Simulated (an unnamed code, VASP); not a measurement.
# Bi2TeSO: VASP beside the unnamed code, part 2 of 2

One calculation is typed for both programs; each brings its own data sets and cutoff. How far apart do they land? The cell is invented: As first built, before any earlier steps moved the atoms: it takes the Bi2TeO2 structure with some of its atoms replaced by other elements, volume scaled by an estimate. It may not be a known or stable phase. The cell comes out of the VASP series on this material, whose earlier steps may have relaxed, scaled or displaced it; both programs get it as it stands.

VASP 6.6.1 and the unnamed code.

So far: The starting structure; the unnamed code: relaxation of cell and atoms, BLYP.

## (3) VASP: relaxation of cell and atoms, BLYP

Level of this step: BLYP; plane waves and PAW (Bi_d, Te, S, O); invented cell (VASP).

The same cell, functional (in two slightly different forms), mesh and smearing now go to VASP, with its own data sets and cutoff.

Lines of VASP's logs that name or quote its potential files are left out.

Input file INCAR:

```
SYSTEM = Bi2TeSO
PREC = Accurate
ENCUT = 520
EDIFF = 1E-06
NELM = 100
ISMEAR = 0
SIGMA = 0.05
LREAL = .FALSE.
ALGO = Normal
GGA = B5
ALDAX = 1
AGGAX = 1
AGGAC = 1
ALDAC = 0
NBANDS = 30
LORBIT = 11
LWAVE = .FALSE.
LCHARG = .FALSE.
KPAR = 2
IBRION = 2
NSW = 60
ISIF = 3
EDIFFG = -0.01
```

Input file POSCAR:

```
Bi2TeSO
1.0
    3.7195244427     -4.0239535114      0.6092789394
    2.9718826662      3.2569026724     -0.0593531480
   -2.7151464215     -0.3554570692      6.6374162247
Bi Te S O
2 1 1 1
Direct
    0.7637539047      0.6127390413      0.3427372972
    0.4418107744      0.3225596126      0.7052182235
    0.7835444916      0.0485142154      0.9737775742
    0.2614168285      0.7185019044      0.4517080608
    0.7319270007      0.3021462264      0.5285688442
```

Input file KPOINTS:

```
Automatic mesh
0
Gamma
5 7 4
0 0 0
```

The projector-augmented-wave data sets are Bi_d, Te, S and O (PBE family, release 64).

Started as:

```console
mpirun -np 2 vasp_std
```

Numbers of over 12 decimals in the logs are rounded to 6 here.

What it wrote:

```text
[banner, memory and clock lines left out]
running    2 mpi-ranks, on    1 nodes
 distrk:  each k-point on    1 cores,    2 groups
 distr:  one band on    1 cores,    1 groups

 POSCAR found type information on POSCAR BiTeS O
 POSCAR found :  4 types and       5 ions
|                                                                             |
|               ----> ADVICE to this user running VASP <----                  |
|                                                                             |
|     You enforced a specific xc type in the INCAR file but a different       |
|     [... a line on the potential file left out ...]
|     I HOPE YOU KNOW WHAT YOU ARE DOING!                                     |
|                                                                             |

 LDA part: xc-table for (Slater(with rela. corr.)+VWN5), standard interpolation
 POSCAR, INCAR and KPOINTS ok, starting setup
 FFT: planning ... GRIDC
 FFT: planning ... GRID_SOFT
 FFT: planning ... GRID
 WAVECAR not read
 entering main loop
       N       E                     dE             d eps       ncg     rms          rms(c)
DAV:   1     0.488972642726E+03    0.48897E+03   -0.22860E+04  4260   0.159E+03
DAV:   2     0.395388249358E+02   -0.44943E+03   -0.43273E+03  4600   0.414E+02
DAV:   3    -0.211392950198E+02   -0.60678E+02   -0.58528E+02  5544   0.167E+02
DAV:   4    -0.238857629210E+02   -0.27465E+01   -0.27286E+01  4864   0.385E+01
DAV:   5    -0.240010467659E+02   -0.11528E+00   -0.11526E+00  5792   0.813E+00    0.111E+01
DAV:   6    -0.202881307788E+02    0.37129E+01   -0.14975E+01  6850   0.381E+01    0.600E+00
DAV:   7    -0.201255467715E+02    0.16258E+00   -0.25662E+00  4314   0.105E+01    0.347E+00
DAV:   8    -0.201458718830E+02   -0.20325E-01   -0.71760E-01  4680   0.444E+00    0.187E+00
DAV:   9    -0.201401046188E+02    0.57673E-02   -0.60098E-02  6892   0.245E+00    0.740E-01
DAV:  10    -0.201370984912E+02    0.30061E-02   -0.26624E-02  5014   0.134E+00    0.205E-01
DAV:  11    -0.201376480561E+02   -0.54956E-03   -0.63153E-03  4996   0.432E-01    0.995E-02
DAV:  12    -0.201378966721E+02   -0.24862E-03   -0.62153E-04  5374   0.172E-01    0.462E-02
DAV:  13    -0.201379275970E+02   -0.30925E-04   -0.99169E-05  5306   0.101E-01    0.161E-02
DAV:  14    -0.201379302794E+02   -0.26824E-05   -0.42339E-05  4662   0.391E-02    0.612E-03
DAV:  15    -0.201379311361E+02   -0.85669E-06   -0.19603E-06  3326   0.112E-02
   1 F= -.20137931E+02 E0= -.20137931E+02  d E =-.201379E+02
[... from here on, the cycles between the ionic steps are left out ...]
   2 F= -.20139214E+02 E0= -.20139214E+02  d E =-.128239E-02
   3 F= -.20139221E+02 E0= -.20139221E+02  d E =-.128980E-02
  22 F= -.20142376E+02 E0= -.20142376E+02  d E =-.114560E-03
  23 F= -.20142366E+02 E0= -.20142366E+02  d E =-.104596E-03
  24 F= -.20142375E+02 E0= -.20142375E+02  d E =-.113573E-03
  25 F= -.20142378E+02 E0= -.20142378E+02  d E =-.116753E-03
  26 F= -.20142425E+02 E0= -.20142425E+02  d E =-.461377E-04
  27 F= -.20142457E+02 E0= -.20142457E+02  d E =-.781429E-04
  28 F= -.20142484E+02 E0= -.20142484E+02  d E =-.273252E-04
  29 F= -.20142505E+02 E0= -.20142505E+02  d E =-.486251E-04
  30 F= -.20142504E+02 E0= -.20142504E+02  d E =-.473029E-04
  31 F= -.20142529E+02 E0= -.20142529E+02  d E =-.250675E-04
  32 F= -.20142552E+02 E0= -.20142552E+02  d E =-.479774E-04
  33 F= -.20142552E+02 E0= -.20142552E+02  d E =-.484609E-04
 curvature:  -3.54 expect dE=-0.157E-03 dE for cont linesearch -0.228E-07
 trial: gam= 0.52384 g(F)=  0.146E-04 g(S)=  0.296E-04 ort = 0.118E-05 (trialstep = 0.764E+00)
 search vector abs. value=  0.105E-03
 bond charge predicted
       N       E                     dE             d eps       ncg     rms          rms(c)
DAV:   1    -0.201426869962E+02   -0.13413E-03   -0.11750E-02  5822   0.846E-01    0.667E-02
DAV:   2    -0.201426005324E+02    0.86464E-04   -0.36293E-04  4940   0.198E-01    0.261E-02
DAV:   3    -0.201425821750E+02    0.18357E-04   -0.69510E-05  4694   0.955E-02    0.993E-03
DAV:   4    -0.201425796292E+02    0.25458E-05   -0.19537E-05  6388   0.383E-02    0.513E-03
DAV:   5    -0.201425790592E+02    0.56996E-06   -0.10306E-06  2220   0.111E-02
  34 F= -.20142579E+02 E0= -.20142579E+02  d E =-.266762E-04
 trial-energy change:   -0.000027  1 .order   -0.000028   -0.000034   -0.000023
 step:   2.2574(harm=  2.2574)  dis= 0.00246  next Energy=   -20.142603 (dE=-0.506E-04)
 reached required accuracy - stopping structural energy minimisation
```

OUTCAR, selected parts (step 3):

```text
ion  position               nearest neighbor table
   1  0.764  0.613  0.343-   5 2.19   4 2.72   4 3.00   3 3.05   3 3.72   2 3.78
   2  0.442  0.323  0.705-   5 2.15   4 2.75   4 3.03   3 3.11   3 3.45   1 3.78
   3  0.784  0.049  0.974-   1 3.05   2 3.11   2 3.45   1 3.72
   4  0.261  0.719  0.452-   1 2.72   2 2.75   1 3.00   2 3.03
   5  0.732  0.302  0.529-   2 2.15   1 2.19

  LATTYP: Found a triclinic cell.
 ALAT       =    11.7831079321
 B/A-ratio  =     0.6237419994
 C/A-ratio  =     1.2315091115
 COS(alpha) =     0.0054705172
 COS(beta)  =     0.5695326545
 COS(gamma) =     0.8146715397

 Subroutine GETGRP returns: Found  1 space group operations
 (whereof  1 operations were pure point group operations)

The static configuration has the point symmetry C_1 .

 Found     71 irreducible k-points:

   k-points           NKPTS =     71   k-points in BZ     NKDIM =     71   number of bands    NBANDS=     30

   dimension x,y,z NGX =    42 NGY =   36 NGZ =   54
   dimension x,y,z NGXF=    84 NGYF=   72 NGZF=  108

   ENCUT  =  520.0 eV  38.22 Ry    6.18 a.u.  10.25  8.20 13.35*2*pi/ulx,y,z

   NELECT =      48.0000    total number of electrons

 k-points in reciprocal lattice and weights: Automatic mesh
   0.00000000  0.00000000  0.00000000       0.007
   0.20000000 -0.00000000 -0.00000000       0.014
   0.40000000  0.00000000  0.00000000       0.014
   0.00000000  0.14285714  0.00000000       0.014
   0.20000000  0.14285714  0.00000000       0.014
   0.40000000  0.14285714 -0.00000000       0.014
  -0.40000000  0.14285714 -0.00000000       0.014
  -0.20000000  0.14285714 -0.00000000       0.014
  -0.00000000  0.28571429 -0.00000000       0.014
[...]
-0.40000000  0.42857143  0.50000000       0.014
  -0.20000000  0.42857143  0.50000000       0.014

 average (electrostatic) potential at core
       1-108.1391       2-108.1165       3 -90.1087       4 -87.2915       5 -71.4535

 E-fermi :   3.4735

 k-point     1 :       0.0000    0.0000    0.0000
  band No.  band energies     occupation
    ...
     20       1.4282      2.00000
     21       1.9249      2.00000
     22       2.2709      2.00000
     23       2.5970      2.00000
     24       2.9764      2.00000
     25       5.2891      0.00000
     26       5.7113      0.00000
     27       6.0838      0.00000
     28       6.6239      0.00000
     29       7.2264      0.00000
    ...

 k-point     2 :       0.2000   -0.0000   -0.0000
  band No.  band energies     occupation
    ...
     20       1.5561      2.00000
     21       1.9304      2.00000
     22       2.2299      2.00000
     23       2.6657      2.00000
     24       3.0074      2.00000
     25       5.3051      0.00000
     26       5.7257      0.00000
     27       6.0817      0.00000
     28       6.5099      0.00000
     29       7.2229      0.00000
    ...

 k-point     3 :       0.4000    0.0000    0.0000
  band No.  band energies     occupation
    ...
     20       1.5347      2.00000
     21       1.6683      2.00000
     22       2.7428      2.00000
     23       2.8257      2.00000
     24       3.1009      2.00000
     25       5.2647      0.00000
     26       5.7941      0.00000
     27       5.9283      0.00000
     28       6.4556      0.00000
     29       6.9090      0.00000
    ...

  Total        0.0185279      0.0202355      0.0009898     -0.0127154      0.0015653      0.0239768
  in kB        0.1787788      0.1952554      0.0095512     -0.1226928      0.0151041      0.2313556
  external PRESSURE =       0.1278618 kB  Pullay stress =       0.0000000 kB

  energy-cutoff  :      520.00
  volume of cell :      166.04
      direct lattice vectors                 reciprocal lattice vectors
     3.733818157 -4.115787840  0.643154674     0.131399885 -0.116480589  0.046594289
     2.953972828  3.300828366 -0.078749091     0.162533959  0.159310359  0.075899930
    -2.700497722 -0.398518353  6.619382767    -0.010833495  0.013212800  0.147447239

 POSITION                                       TOTAL-FORCE (eV/Angst)
 -----------------------------------------------------------------------------------
      3.76009     -1.27276      2.73703        -0.000977     -0.004260      0.001973
      0.67533     -1.05261      4.92100        -0.000160     -0.001312      0.001835
      0.44474     -3.40758      6.93613        -0.002998      0.003740     -0.002476
      1.86909      1.08584      3.08768         0.001390     -0.002298      0.001748
      2.20089     -2.20801      3.94994         0.002745      0.004131     -0.003080
 -----------------------------------------------------------------------------------
    total drift:                               -0.000443      0.000429     -0.000260

  FREE ENERGIE OF THE ION-ELECTRON SYSTEM (eV)
  ---------------------------------------------------
  free  energy   TOTEN  =       -20.1425790592 eV

  energy  without entropy=      -20.1425790592  energy(sigma->0) =      -20.14257906

 reached required accuracy - stopping structural energy minimisation

 total charge
# of ion       s       p       d       tot
------------------------------------------
    1        1.612   1.007   9.970  12.588
    2        1.593   1.044   9.973  12.609
    3        1.395   1.982   0.011   3.388
    4        1.364   2.339   0.000   3.703
    5        1.574   3.361   0.000   4.935
--------------------------------------------------
tot          7.537   9.732  19.954  37.223

[... 3 further parts left out ...]
```

## (4) Side by side

Known differences besides the PAW data sets themselves: both relaxations stop at a tolerance, which leaves soft axes loose, and VASP keeps its plane-wave basis; the data sets hold 58 valence electrons in the unnamed code (default PAW (the set named soft_2) files) and 48 in VASP; the cutoff is 420 eV in the unnamed code and 520 eV in VASP; the unnamed code makes its cores anew for this functional, VASP keeps those of its PBE data sets; VASP leaves aspherical gradient terms in its spheres out (LASPH is not set), the unnamed code keeps them; VASP's log shows a relativistic correction to its local exchange, the unnamed code's none; the unnamed code adds a Pulay correction to the stress that steers its cell, VASP none. Total energies have different zeros and are not compared.

Compared:

| quantity | unnamed code | VASP | difference |
| --- | --- | --- | --- |
| volume (Å³) | 166.52 | 166.04 | +0.29 % |
| edge a after relaxation, in the typed setting (Å) | 5.604 | 5.594 | +0.18 % |
| edge b after relaxation, in the typed setting (Å) | 4.442 | 4.430 | +0.26 % |
| edge c after relaxation, in the typed setting (Å) | 7.154 | 7.160 | -0.09 % |

The walks stopped with 0.02 GPa left in the unnamed code and 0.01 GPa in VASP; each walk ends within a tolerance, so the volume difference is uncertain by about these residues over the bulk modulus, most in soft cells.

## (5) Outcome

| Item | Value |
| --- | --- |
| difference in volume (relaxation of cell and atoms, BLYP) | 0.29 % |

**Reading.** The difference in volume is 0.29 % (relaxation of cell and atoms, BLYP), within the 1.2 % picked in this series as the mark of a large difference, as far as the stopping tolerances let one tell. How closely two codes agree says nothing of how well the functional describes the real material.

[Lines on the potential files, build, host, timing and source positions are cut from VASP's logs without a mark.]

[Logs are printed without paths, hosts, clocks, repeated set-up lines and the standing remarks that a program may print on its own settings, such as how far it seeks lower states.]

[Hosts, paths, dates, database ids (printed as entryN), source tags and the programs' standing remarks are cut or masked in the printed files.]
